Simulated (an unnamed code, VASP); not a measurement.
# Al7Ga4P13O48 (P_Al): VASP beside the unnamed code, part 2 of 2

One calculation is typed for both programs; each brings its own data sets. How far apart do they land? The cell is taken from a series of runs on this material, whose earlier steps may have relaxed, scaled, displaced or heated it; both programs get it as it stands.

VASP 6.6.1 and the unnamed code.

So far. Step 2 (VASP: single point, PBEsol, pair 1): The run ends at a pressure of 0.30 GPa, with forces up to 5.2 eV/Å.

## Step 5: VASP: single point, PBEsol, pair 2

Level of this step: PBEsol; plane waves and PAW (P, Al, Ga_d, O) (VASP).

With cell and atoms fixed, the geometry can't cause a difference; cores, projectors, grids and the points listed under the comparison can.

Contents of INCAR:

```
SYSTEM = Al7Ga4P13O48
PREC = Accurate
ENCUT = 520
EDIFF = 1E-06
NELM = 120
ISMEAR = -1
SIGMA = 0.01
LREAL = Auto
ALGO = Normal
GGA = PS
NBANDS = 264
LORBIT = 11
LWAVE = .FALSE.
LCHARG = .FALSE.
ISIF = 2
ISYM = 0
LASPH = .TRUE.
GGA_COMPAT = .FALSE.
EFERMI = MIDGAP
KPAR = 4
```

Contents of POSCAR:

```
Al7Ga4P13O48
1.0
    8.5754128112     -4.9779479945     -0.0427180058
    8.5754128112      4.9779479945     -0.0427180058
   -0.0838676572      0.0000000000     11.0343038487
P Al Ga O
13 7 4 48
Direct
    0.2556963189      0.5011342616      0.1666782443
    0.2342198904      0.2613969992      0.0022666581
    0.2718365619      0.9987145000      0.6716502517
    0.4857715473      0.2421691017      0.3321876843
    0.2312278295      0.7569457544      0.9993834483
    0.2664299877      0.5018746285      0.6665369505
    0.5047587652      0.7303794219      0.3326802417
    0.7396319955      0.2683572754      0.9982675483
    0.7668819588      0.0057864907      0.6631740183
    0.9965763208      0.2318472043      0.3330733466
    0.7335440748      0.7653746854      0.9994808114
    0.7690784578      0.5033376155      0.6673456241
    0.9928218109      0.7382444555      0.3299374680
    0.0007530793      0.2370404776      0.8297557494
    0.2686944575      0.9941812648      0.1740878140
    0.9925607643      0.7315728326      0.8257238950
    0.7752411420      0.5006523620      0.1670021463
    0.5059556569      0.2323572581      0.8303148202
    0.7625096900      0.0078514245      0.1599952272
    0.5035729040      0.7230431754      0.8363234887
    0.2267922540      0.2662014271      0.5067337513
    0.2446849697      0.7645877208      0.5021050941
    0.7307490444      0.2748363075      0.4976429563
    0.7372992664      0.7642025995      0.5022818298
    0.2063024690      0.4518037334      0.5546768645
    0.4096477255      0.3807946974      0.2262544974
    0.3584874891      0.2200265130      0.9091612112
    0.0450277500      0.2911994999      0.4460415409
    0.1534219039      0.0628960042      0.7756091796
    0.2867752784      0.1427580312      0.1027149751
    0.2008201263      0.4254178075      0.0690580866
    0.4188329917      0.3671119105      0.7145334666
    0.3546495866      0.2152980973      0.3704933935
    0.0773807639      0.3054648032      0.9476110418
    0.1309733842      0.0762834058      0.2878122615
    0.3099221302      0.1242255543      0.6281418958
    0.2041898310      0.9516080733      0.5630081569
    0.4459713883      0.8536886015      0.2320625962
    0.3616522907      0.6910200128      0.9083471125
    0.0677515852      0.7793149197      0.4322360257
    0.1436640488      0.5590984034      0.7673074007
    0.2888049295      0.6207997287      0.1057034898
    0.2096078044      0.8994113710      0.0670342282
    0.4211586124      0.8604711491      0.7206030700
    0.3735676396      0.6986206558      0.3715172998
    0.0789876527      0.7786842249      0.9505423950
    0.1281687788      0.5766528473      0.2640218776
    0.2996011239      0.6320799939      0.6291872395
    0.7052004467      0.4585699592      0.5549979923
    0.9471134367      0.3523141684      0.2309352421
    0.8613573851      0.2070816411      0.8975008711
    0.5424677090      0.3100003124      0.4304672160
    0.6425126291      0.0586536328      0.7624605483
    0.7985436686      0.1473923275      0.1004081879
    0.7123026419      0.4241379565      0.0497653572
    0.9247923790      0.3677625682      0.7106241415
    0.8619429565      0.2040087305      0.3683965454
    0.5843858536      0.2933803678      0.9467252800
    0.6100938065      0.1029255137      0.2654564060
    0.7915628798      0.1414108474      0.6252773876
    0.7155284516      0.9510383659      0.5485660263
    0.9311597239      0.8587942470      0.2303119035
    0.8488706599      0.7075537680      0.8937480795
    0.5535563118      0.7930001708      0.4431012652
    0.6508266918      0.5538273139      0.7709209236
    0.8013596259      0.6468391181      0.1032029416
    0.7057167963      0.9239243208      0.0461066062
    0.9209528744      0.8747618735      0.7142023355
    0.8781922395      0.6900427446      0.3736980137
    0.5768777287      0.7865467859      0.9550727340
    0.6379572795      0.5779567447      0.2834000857
    0.8002112122      0.6360792619      0.6321176373
```

Contents of KPOINTS:

```
Points of the shifted mesh
8
Reciprocal
 0.2500000000  0.2500000000  0.2500000000 1
 0.2500000000  0.2500000000  0.7500000000 1
 0.2500000000  0.7500000000  0.2500000000 1
 0.2500000000  0.7500000000  0.7500000000 1
 0.7500000000  0.2500000000  0.2500000000 1
 0.7500000000  0.2500000000  0.7500000000 1
 0.7500000000  0.7500000000  0.2500000000 1
 0.7500000000  0.7500000000  0.7500000000 1
```

PAW data sets: P, Al, Ga_d and O (PBE family, release 64).

The run is started by

```
> mpirun -np 8 vasp_std
```

Numbers of over 12 decimals in the logs are rounded to 6 here.

The log of the run:

```text
[banner, memory and clock lines left out]
running    8 mpi-ranks, on    1 nodes
[...]
[... a notice as in an earlier step ...]

 [... a notice as in an earlier step ...]

 LDA part: xc-table for (Slater+PW92), standard interpolation
 POSCAR, INCAR and KPOINTS ok, starting setup
[...]
entering main loop
       N       E                     dE             d eps       ncg     rms          rms(c)
DAV:   1     0.548676954151E+04    0.54868E+04   -0.18652E+05  4224   0.175E+03
DAV:   2     0.292393066021E+03   -0.51944E+04   -0.49201E+04  5040   0.474E+02
DAV:   3    -0.537872588626E+03   -0.83027E+03   -0.81199E+03  5072   0.208E+02
DAV:   4    -0.601875593170E+03   -0.64003E+02   -0.63466E+02  6240   0.578E+01
[...]
DAV:  15    -0.537108158185E+03   -0.12056E-04   -0.49509E-05  6400   0.516E-02    0.110E-02
DAV:  16    -0.537108160678E+03   -0.24934E-05   -0.18738E-05  5296   0.124E-02    0.591E-03
DAV:  17    -0.537108160976E+03   -0.29773E-06   -0.53065E-06  4256   0.130E-02
   1 F= -.53710816E+03 E0= -.53710816E+03  d E =-.575531E-09
```

OUTCAR, selected parts (step 5):

```text
 POSITION                                       TOTAL-FORCE (eV/Angst)
 -----------------------------------------------------------------------------------
      6.47616      1.22178      1.80685         0.095511     -0.173915      0.457004
      4.24993      0.13529      0.00384         0.365235      0.279766      0.302478
     10.83917      3.61836      7.35692         0.211398      0.138954     -0.475327
      6.21453     -1.21264      3.63436         0.011649      0.241867      0.083436
      8.39018      2.61700     10.98529        -0.120015     -0.318626      0.513052
      6.53263      1.17203      7.32195         0.082137      0.106586     -0.506014
     10.56392      1.12313      3.61813        -0.162734      0.166316      0.430361
      8.56020     -2.34598     10.97213        -0.092189     -0.017568      0.077403
      6.57033     -3.78869      7.28466         0.165879      0.097887     -0.549271
     10.50630     -3.80678      3.62276        -0.085365      0.048115      0.458509
     12.77002      0.15845     10.96454         0.077246     -0.008922      0.071078
     10.85552     -1.32284      7.30934         0.171921      0.105452     -0.519804
     14.81694     -1.26727      3.56668        -0.259885     -0.250059      0.242077
      1.96959      1.17623      9.14562         0.120439     -0.132941     -0.136359
[...]
-----------------------------------------------------------------------------------
    total drift:                               -0.006484      0.001519     -0.001748

  FREE ENERGIE OF THE ION-ELECTRON SYSTEM (eV)
  ---------------------------------------------------
  free  energy   TOTEN  =      -537.1081609757 eV

  energy  without entropy=     -537.1081609751  energy(sigma->0) =     -537.10816098

[... 1 part as in an earlier step ...]

[... 1 further part left out ...]
[key lines of the parts left out:]
E-fermi :   6.5199
```

The run ends at a pressure of 2.18 GPa, with forces up to 1.3 eV/Å.

## Step 6: unnamed code: single point, PBEsol, pair 2

The same cell, functional, mesh and smearing now go to the unnamed code.

The cell is taken from a series of runs on this material, whose earlier steps may have relaxed, scaled, displaced or heated it; both programs get it as it stands.

Contents of input.yaml:

```yaml
crystal:
  checkpoint: "../qp2.relax.run"
  host: checkpoint
basis:
  ecutwfc: 420
  xc_grid: 2
hamiltonian:
  xc: pbesol
kpoints:
  mp_grid: { grid: [2, 2, 2], shift: [0.5, 0.5, 0.5] }
scf:
  occupations: { method: fermi_dirac, width: 0.01 }
  max_iter: 60
output:
  forces: true
  eigenvalues: true
  charged_corrections: { defect_position: [0.268714, 0.50058, 0.167422] }
checkpoint:
  read: "../qp2.relax.run"
  write: "../qp2.point_neutral.run"
  compress: false
  write_wavefunctions: false
  write_every: 100000
```

The run is started by

```
> dft run input.yaml --threads 4 --pin off --max-ram 7536MiB --backend cpu --events-out ev --progress --plain --runs-dir out
```

The log of the run:

```text
[...]
Crystal: 72 atoms, lattice volume = 942.028 Å³
Basis set: ecut = 420 eV, 18429 PW (Γ), exchange–correlation on 144×144×150 points (8 copies of the dense FFT grid, shifted against one another)
Bands: 285, of which v1, the nominal top of the filled ones, is band 213 counted from 1 (212 counted from 0)
Symmetry: 1 space group operations
[...]
k-points: 4 of 8 (time reversal used)
[...]
SCF iter   7: F=—  HF=-55233.408450 eV  |F-HF|=—  |Δ(HF+E_count)|=   2.86e-5  Δρ=5.05e-5  dr2=2.75e-5  ethr=6.44e-8  ⟨swp⟩=3.0  Hψ=1728  notcnv=0  defer=100
[...]
k-point 1: bands = [... 209 lower, 2.4987, 2.5345, 2.5869, 7.7997, 8.6367, 8.9019, 8.9962, 9.0608, ... 29 higher]
  k-point 2: bands = [... 209 lower, 2.5036, 2.5427, 2.5613, 8.1108, 8.5286, 8.7635, 8.9280, 9.1451, ... 29 higher]
  k-point 3: bands = [... 209 lower, 2.5040, 2.5436, 2.5580, 8.1094, 8.5235, 8.7706, 8.9239, 9.1496, ... 29 higher]
```

Run time: 85 s. Hardware: 4 threads of Arm Neoverse V1, shared host; peak memory 4.6 GiB.

## Step 7: Comparison

Both answers:

```csv
quantity,unnamed code,VASP,difference
gap on the k mesh (eV),0.413,0.406,+0.007
```

Forces on 10 of the 72 atoms, those with the largest forces and the largest differences (eV/Å; atoms numbered as in POSCAR):

| atom | unnamed code x, y, z | VASP x, y, z |
| --- | --- | --- |
| P4 | -0.017, 0.248, 0.182 | 0.012, 0.242, 0.083 |
| O26 | 0.246, -0.542, -0.068 | 0.201, -0.614, 0.012 |
| O31 | -0.780, -0.057, -0.806 | -0.836, -0.130, -0.841 |
| O36 | -0.127, -0.365, 0.605 | -0.121, -0.339, 0.578 |
| O42 | 0.960, 0.370, -0.610 | 0.989, 0.436, -0.679 |
| O47 | -0.264, 0.295, 0.367 | -0.242, 0.397, 0.412 |
| O59 | -0.032, -0.739, -0.375 | -0.015, -0.732, -0.372 |
| O60 | -0.079, -0.314, 0.594 | -0.075, -0.294, 0.559 |
| O62 | 0.243, 0.409, -0.525 | 0.221, 0.419, -0.503 |
| O72 | -0.126, -0.242, 0.599 | -0.122, -0.218, 0.567 |

The forces differ by 28 meV/Å r.m.s., which is 10.7 % of the r.m.s. force of 0.266 eV/Å (both taken over all components). A gap on the mesh is an upper bound, since the band edges may lie between its points.

## Step 8: unnamed code: single point, r2SCAN

With cell and atoms fixed, the geometry can't cause a difference; cores, projectors, grids and the points listed under the comparison can.

The cell is taken from a series of runs on this material, whose earlier steps may have relaxed, scaled, displaced or heated it; both programs get it as it stands.

input.yaml, the sections that differ from step 6:

```yaml
total_charge: 2
basis:
  ecutwfc: 500
  xc_grid: 2
hamiltonian:
  xc: r2scan
kpoints:
  mp_grid: { grid: [1, 1, 1], shift: [0.25, 0.25, 0.25] }
output:
  forces: true
  eigenvalues: true
  charged_corrections:
    epsilon: [2.54, 2.5, 2.55]
    static_epsilon: [5.26, 4.93, 5.05]
    defect_position: [0.268714, 0.50058, 0.167422]
checkpoint:
  write: "../qp2.r2scan.run"
  compress: false
  write_wavefunctions: false
  write_every: 100000
# crystal, scf: as in step 6
```

The log of the run:

```text
[...]
Crystal: 72 atoms, lattice volume = 942.028 Å³
Basis set: ecut = 500 eV, 23863 PW (Γ), exchange–correlation on 150×150×162 points (8 copies of the dense FFT grid, shifted against one another)
Bands: 284, of which v1, the nominal top of the filled ones, is band 212 counted from 1 (211 counted from 0)
Symmetry: 1 space group operations
[...]
k-points: 1
[...]
F Makov-Payne    = n/a  (the rows are of the electrons' constant alone; dft place-levels tells what screens the charge)
  no potential alignment in this run, which stands beside a crystal: run the host's input off dft write-host-input, and read the two finished runs by dft place-levels (neither reads a slab, a wire or a sheet, whose cell leaves a vacuum)
--- Band table (eV) ---
  k-point 0: bands = [... 208 lower, 2.1131, 2.1375, 2.1499, 2.1847, 8.0517, 8.9651, 9.1530, 9.3246, ... 30 higher]
[key lines of the parts left out:]
SCF converged after 10 iterations
Free energy (F): -56177.682229 eV
Fermi energy:    5.118395 eV
```

The job ended after 35 s (4 threads of Arm Neoverse V1, shared host; peak memory 2.3 GiB).

## Step 9: VASP: single point, r2SCAN

The same cell, functional, mesh and smearing now go to VASP, with its own data sets.

Contents of INCAR:

```
SYSTEM = Al7Ga4P13O48
PREC = Accurate
ENCUT = 580
EDIFF = 1E-06
NELM = 120
ISMEAR = -1
SIGMA = 0.01
LREAL = Auto
ALGO = Normal
METAGGA = R2SCAN
LASPH = .TRUE.
NELECT = 424
NBANDS = 264
LORBIT = 11
LWAVE = .FALSE.
LCHARG = .FALSE.
ISIF = 2
ISYM = 0
GGA_COMPAT = .FALSE.
EFERMI = MIDGAP
LMIXTAU = .TRUE.
NCORE = 2
```

POSCAR is that of step 5.

Contents of KPOINTS:

```
Points of the shifted mesh
1
Reciprocal
 0.2500000000  0.2500000000  0.2500000000 1
```

The run is started by

```
> mpirun -np 8 vasp_std
```

The log of the run:

```text
[banner, memory and clock lines left out]
running    8 mpi-ranks, on    1 nodes
[...]
[... a notice as in an earlier step ...]

 LDA part: xc-table for (None), standard interpolation
 POSCAR, INCAR and KPOINTS ok, starting setup
[...]
entering main loop
       N       E                     dE             d eps       ncg     rms          rms(c)
DAV:   1     0.562607392445E+04    0.56261E+04   -0.20007E+05   528   0.193E+03
DAV:   2     0.346093802877E+02   -0.55915E+04   -0.52996E+04   656   0.508E+02
DAV:   3    -0.814205546442E+03   -0.84881E+03   -0.83080E+03   624   0.220E+02
DAV:   4    -0.880637389739E+03   -0.66432E+02   -0.66000E+02   792   0.606E+01
DAV:   5    -0.881940397258E+03   -0.13030E+01   -0.12979E+01   664   0.887E+00BRMIX: very serious problems
 the old and the new charge density differ
 old charge density:   426.00000 new  424.00000
    0.876E+01
DAV:   6    -0.750241429596E+03    0.13170E+03   -0.18194E+02   840   0.447E+01    0.462E+01
DAV:   7    -0.697136505501E+03    0.53105E+02   -0.32410E+01   736   0.161E+01    0.105E+01
DAV:   8    -0.743605105596E+03   -0.46469E+02   -0.19397E+01   608   0.130E+01    0.737E+00
DAV:   9    -0.684152154338E+03    0.59453E+02   -0.13648E+01   608   0.925E+00    0.361E+00
[...]
DAV:  23    -0.692407640937E+03   -0.83484E-05   -0.40669E-06   480   0.944E-03    0.150E-03
DAV:  24    -0.692407645705E+03   -0.47679E-05   -0.20723E-06   360   0.624E-03    0.734E-04
DAV:  25    -0.692407645835E+03   -0.12942E-06   -0.40533E-07   400   0.265E-03
   1 F= -.69240765E+03 E0= -.69240765E+03  d E =0.000000E+00
```

From OUTCAR (step 9):

```text
  Total      -38.5123235    -40.4682091    -40.2819917     -0.9229659     -0.4007701      0.0444543
  in kB      -65.5007724    -68.8272925    -68.5105788     -1.5697568     -0.6816195      0.0756067
  external PRESSURE =     -67.6128813 kB  Pullay stress =       0.0000000 kB

 POSITION                                       TOTAL-FORCE (eV/Angst)
 -----------------------------------------------------------------------------------
      6.47616      1.22178      1.80685         0.050606     -0.021230     -0.005154
      4.24993      0.13529      0.00384        -0.061846     -0.067257     -0.063909
     10.83917      3.61836      7.35692         0.055809     -0.055025      0.043761
      6.21453     -1.21264      3.63436        -0.089988     -0.111650     -0.009514
      8.39018      2.61700     10.98529         0.054771      0.135147     -0.054229
      6.53263      1.17203      7.32195         0.096972     -0.042787      0.043294
     10.56392      1.12313      3.61813        -0.041249     -0.042938     -0.046053
      8.56020     -2.34598     10.97213        -0.008600      0.026272     -0.003770
      6.57033     -3.78869      7.28466         0.114148     -0.019479      0.052438
     10.50630     -3.80678      3.62276        -0.081246     -0.056439     -0.012659
     12.77002      0.15845     10.96454         0.025470      0.077914     -0.022210
     10.85552     -1.32284      7.30934         0.075814     -0.048887      0.033715
     14.81694     -1.26727      3.56668         0.004443      0.074051      0.037709
      1.96959      1.17623      9.14562        -0.013838     -0.017086      0.008558
[...]
-----------------------------------------------------------------------------------
    total drift:                               -0.012661      0.025562     -0.036950

  FREE ENERGIE OF THE ION-ELECTRON SYSTEM (eV)
  ---------------------------------------------------
  free  energy   TOTEN  =      -692.4076458347 eV

  energy  without entropy=     -692.4076458347  energy(sigma->0) =     -692.40764583

[... 3 further parts left out ...]
[key lines of the parts left out:]
E-fermi :   3.3217
```

The run ends at a pressure of -6.76 GPa, with forces up to 0.65 eV/Å.

## Step 10: Differences

What differs besides the data sets and the points named for the pairs above, as far as they apply: VASP keeps PBE cores, the unnamed code makes them for the functional; the cutoff is 500 eV in the unnamed code and 580 eV in VASP (PREC = Accurate, projectors in real space). Total energies have different zeros and are not compared.

Both answers:

```
              quantity  unnamed  VASP  difference
gap on the k mesh (eV)   5.867  5.829      +0.038
```

Forces on 8 of the 72 atoms, those with the largest forces and the largest differences (eV/Å; atoms numbered as in POSCAR):

```
atom         unnamed x, y, z            VASP x, y, z
 O28  -0.156, -0.069, -0.279  -0.339, -0.015, -0.457
 O33   0.346, -0.081, -0.037   0.540, -0.168, -0.145
 O37    0.192, -0.085, 0.273    0.378, -0.029, 0.444
 O40   -0.232, 0.013, -0.282   -0.430, 0.064, -0.480
 O49    0.165, -0.072, 0.280    0.350, -0.022, 0.453
 O52  -0.255, -0.075, -0.268  -0.442, -0.043, -0.434
 O64  -0.175, -0.071, -0.284  -0.365, -0.019, -0.461
 O69   0.366, -0.009, -0.054   0.549, -0.086, -0.166
```

The forces differ by 94 meV/Å r.m.s., which is 40.0 % of the r.m.s. force of 0.234 eV/Å (both taken over all components). A gap on the mesh is an upper bound, since the band edges may lie between its points. The cell carries a charge of +2 e against a uniform background, so its pressure also hangs on how the neutralising background is counted, and in a defect's cell a gap may be the spacing between its levels.

## Step 11: Results

```json
{
  "r.m.s. force difference (single point, PBEsol, pair 1)": "2.8 % of the r.m.s. force",
  "r.m.s. force difference (single point, PBEsol, pair 2)": "11 % of the r.m.s. force",
  "r.m.s. force difference (single point, r2SCAN)": "40 % of the r.m.s. force"
}
```

The r.m.s. force difference is 40 % of the r.m.s. force (single point, r2SCAN), beyond the 3 % picked in this series as the mark of a large difference. What causes the difference of the single point, PBEsol, pair 2 pair stays open here. What causes the difference of the single point, r2SCAN pair stays open here. Such differences can come from data sets, numerical settings and the points named under the comparisons, not from the functional's error against experiment.

[Lines on the potential files, build, host, timing and source positions are cut from VASP's logs without a mark.]

[Logs are printed without paths, hosts, clocks, repeated set-up lines and the standing remarks that a program may print on its own settings, such as how far it seeks lower states.]

[Hosts, paths, dates, database ids (printed as entryN), source tags and the programs' standing remarks are cut or masked in the printed files.]

[VASP runs that did not converge can be left out without a line of their own.]
